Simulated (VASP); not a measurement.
# TiOs (Pm-3m) in VASP: further runs, part 3 of 3

VASP 6.6.1. The steps go on from the part before.

### 6 Relaxation of the atoms, r2SCAN

This run uses another cell than the first one, of 14.32 Å³/atom.

Contents of POSCAR:

```
TiOs
1.0
    3.0597497900      0.0000000000      0.0000000000
    0.0000000000      3.0597497900      0.0000000000
    0.0000000000      0.0000000000      3.0597497900
Ti Os
1 1
Direct
    0.5000000000      0.5000000000      0.5000000000
    0.0000000000      0.0000000000      0.0000000000
```

Contents of INCAR.step1:

```
PREC     = Accurate       # precision mode
ENCUT    = 520            # plane-wave cutoff, eV
ISMEAR   = -1             # smearing method
SIGMA    = 0.1            # smearing width, eV
LREAL    = False          # projectors in reciprocal space
LASPH    = True           # aspherical terms in the spheres
NELM     = 60             # most SCF steps
GGA      = PE             # functional
ALGO     = Normal         # electronic algorithm
EDIFF    = 1E-4           # SCF threshold, eV
LWAVE    = True           # write WAVECAR
LCHARG   = False          # write CHGCAR
```

Contents of INCAR.step2:

```
PREC     = Accurate       # precision mode
ENCUT    = 520            # plane-wave cutoff, eV
EDIFF    = 1E-7           # SCF threshold, eV
ISMEAR   = -1             # smearing method
SIGMA    = 0.1            # smearing width, eV
LREAL    = False          # projectors in reciprocal space
LASPH    = True           # aspherical terms in the spheres
NELM     = 60             # most SCF steps
ALGO     = Normal         # electronic algorithm
ISIF     = 2              # what is computed and relaxed
LWAVE    = False          # write WAVECAR
LCHARG   = False          # write CHGCAR
METAGGA  = R2SCAN         # meta-GGA
LMIXTAU  = True         
IBRION   = 2              # ionic algorithm
NSW      = 50             # ionic steps
EDIFFG   = -0.01          # ionic threshold
ISTART   = 1
```

Contents of KPOINTS:

```
regular mesh
0
Gamma
  11 11 11
```

Potentials or basis: VASP PAW PBE potentials, release 64 (Ti_sv, Os).

Launch:

```console
cat potpaw_PBE.64/Ti_sv/POTCAR potpaw_PBE.64/Os/POTCAR > POTCAR
cp INCAR.step1 INCAR
mpirun -np 1 vasp_std > vasp.out
cp INCAR.step2 INCAR
mpirun -np 1 vasp_std > vasp.out
```

OUTCAR:

```text
PREC = Accurate
   ENCUT = 520
   EDIFF = 1E-7
   ISMEAR = -1
   LREAL = False
   LASPH = True
   NELM = 60
   ISIF = 2
   METAGGA = R2SCAN
   IBRION = 2
   NSW = 50
   EDIFFG = -0.01
   ISTART = 1

 ion  position               nearest neighbor table
   1  0.500  0.500  0.500-   2 2.65   2 2.65   2 2.65   2 2.65   2 2.65   2 2.65   2 2.65   2 2.65

   2  0.000  0.000  0.000-   1 2.65   1 2.65   1 2.65   1 2.65   1 2.65   1 2.65   1 2.65   1 2.65

  LATTYP: Found a simple cubic cell.
 ALAT       =     3.0597497900

  Lattice vectors:

 A1 = (   3.0597497900,   0.0000000000,   0.0000000000)
 A2 = (   0.0000000000,   3.0597497900,   0.0000000000)
 A3 = (   0.0000000000,   0.0000000000,   3.0597497900)

Analysis of symmetry for initial positions (statically):
=====================================================================
 Subroutine PRICEL returns:
 Original cell was already a primitive cell.

 Routine SETGRP: Setting up the symmetry group for a
 simple cubic supercell.

 Subroutine GETGRP returns: Found 48 space group operations
 (whereof 48 operations were pure point group operations)
 out of a pool of 48 trial point group operations.

The static configuration has the point symmetry O_h .

Analysis of symmetry for dynamics (positions and initial velocities):
=====================================================================
 Subroutine PRICEL returns:
 Original cell was already a primitive cell.

 Routine SETGRP: Setting up the symmetry group for a
 simple cubic supercell.

 Subroutine GETGRP returns: Found 48 space group operations
 (whereof 48 operations were pure point group operations)
 out of a pool of 48 trial point group operations.

The dynamic configuration has the point symmetry O_h .

 Subroutine INISYM returns: Found 48 space group operations
 (whereof 48 operations are pure point group operations),
 and found     1 'primitive' translations

[... 119 lines left out ...]
   METAGGA = R2SCAN    functional components
   LHFCALC =     F    Hartree Fock is set to
   AEXX    =    0.0000 exact exchange contribution
   IVDW    =     0    specifies the selected vdW correction
   LEPSILON=     F    determine dielectric tensor
   LRPA    =     F    only Hartree local field effects (RPA)
 conjugate gradient relaxation of ions
 non-spin polarized calculation
  energy-cutoff  :      520.00
  volume of cell :       28.65
 maximum number of plane-waves:       785
 NGX is ok and might be reduce to    24
   NGX = 11   NGY = 11   NGZ = 11

 number of electron      20.0000007 magnetization

 Free energy of the ion-electron system (eV)
  ---------------------------------------------------
  ext. energy  EPLUGINS =         0.00000000
  ---------------------------------------------------
  free energy    TOTEN  =       -67.61028278 eV

  energy without entropy =      -67.59701994  energy(sigma->0) =      -67.60365136

 E-fermi :   9.6409     XC(G=0): -14.3628

 val. band max:        9.5850905039   @ k =   0.4545   0.4545   0.0909
 cond. band min:       9.6611488936   @ k =   0.4545   0.0909   0.0909
 fundamental gap:      0.0760583897
 Fermi energy:         9.6409097036

 k-point     1 :       0.0000    0.0000    0.0000
  band No.  band energies     occupation
      1     -49.7448      2.00000
      2     -24.8375      2.00000
      3     -24.8375      2.00000
      4     -24.8375      2.00000
      5       0.5148      2.00000
      6       3.9987      2.00000
      7       3.9987      2.00000
      8       8.1384      2.00000
      9       8.1384      2.00000
     10       8.1384      2.00000
     11      11.7517      0.00000
     12      11.7517      0.00000
     13      13.5096      0.00000
     14      13.5096      0.00000
[... 377 lines left out ...]
      1     -49.7240      2.00000
      2     -24.9897      2.00000
      3     -24.8517      2.00000
      4     -24.8515      2.00000
      5       2.3653      2.00000
      6       4.9747      2.00000
      7       5.2884      2.00000
      8       7.5269      2.00000
      9       7.5399      2.00000
     10       8.6015      1.99994
     11      10.6342      0.00010
     12      10.9169      0.00001
     13      11.4774      0.00000
     14      12.0902      0.00000

 [... further k-points ...]
[... 5 lines left out ...]
  --------------------------------------------------------------------------------------
  -------------------------------------------------------------------------------------
  Total        1.1728504      1.1728504      1.1728504      0.0000000     -0.0000000     -0.0000000
  in kB       65.5987360     65.5987360     65.5987360      0.0000000     -0.0000000     -0.0000000
  external PRESSURE =      65.5987360 kB  Pullay stress =       0.0000000 kB

 VOLUME and BASIS-vectors are now :
 -----------------------------------------------------------------------------
  energy-cutoff  :      520.00
  volume of cell :       28.65
      direct lattice vectors                 reciprocal lattice vectors
     3.059749790  0.000000000  0.000000000     0.326824109  0.000000000  0.000000000
     0.000000000  3.059749790  0.000000000     0.000000000  0.326824109  0.000000000
     0.000000000  0.000000000  3.059749790     0.000000000  0.000000000  0.326824109

 POSITION                                       TOTAL-FORCE (eV/Angst)
 -----------------------------------------------------------------------------------
      1.52987      1.52987      1.52987         0.000000      0.000000      0.000000
      0.00000      0.00000      0.00000         0.000000      0.000000      0.000000
 -----------------------------------------------------------------------------------
    total drift:                                0.000000      0.000000     -0.000000

  FREE ENERGIE OF THE ION-ELECTRON SYSTEM (eV)
  ---------------------------------------------------
  free  energy   TOTEN  =       -67.6102827821 eV

  energy  without entropy=      -67.5970199428  energy(sigma->0) =      -67.60365136

 reached required accuracy - stopping structural energy minimisation
```

It took 71 s on 1 thread of Intel Xeon Platinum 8488C (Sapphire Rapids), shared host; peak memory 0.16 GiB.

What came out:

```
Free energy             : -67.6103 eV
Pressure after relaxing : 6.6 GPa
Band gap on the k mesh  : zero (bands 10 and 11 overlap by 0.66 eV)
```

Final structure:
```yaml
crystal:
  lattice:
    - [3.05975, 0.00000, 0.00000]
    - [0.00000, 3.05975, 0.00000]
    - [0.00000, 0.00000, 3.05975]
  atoms:
    - { symbol: Ti, position: [0.50000, 0.50000, 0.50000] }
    - { symbol: Os, position: [0.00000, 0.00000, 0.00000] }
```

Caveat: the relaxation stopped at its first step, so nothing moved; the PAW data sets were made with another functional, which shifts forces and pressure a little; spin-orbit coupling is left out, which moves the levels of the heavy elements.

### 7 Overview

```tsv
task	cell	k mesh	cutoff (eV)	gap on the mesh (eV)	pressure (GPa)
single point	a = 3.141 Å, 2 atoms	11 × 11 × 11	520	none	-12.9
relaxation of cell and atoms	relaxed from a = 3.080 Å, 2 atoms	10 × 10 × 10	600	none	0.0
relaxation of the atoms	atoms relaxed from a = 3.018 Å, 2 atoms	11 × 11 × 11	520	none	19.9
relaxation of the atoms	atoms relaxed from a = 3.039 Å, 2 atoms	11 × 11 × 11	520	none	12.9
relaxation of the atoms	atoms relaxed from a = 3.060 Å, 2 atoms	11 × 11 × 11	520	none	6.6
```

Alike in all rows: level r2SCAN; potentials or basis VASP PAW PBE potentials, release 64 (Ti_sv, Os); no spin polarisation; smearing fermi-dirac 0.1 eV.

Caveats: the PAW data sets were made with another functional, which shifts forces and pressure a little; spin-orbit coupling is left out, which moves the levels of the heavy elements; the relaxation stopped at its first step, so nothing moved (at least some runs); the cell stands under tension (at least some runs).

Total energies depend on the potentials used, so only differences within one code and one set of settings carry meaning.

The gap in the log of VASP goes by the Fermi energy; the results here count the filled bands.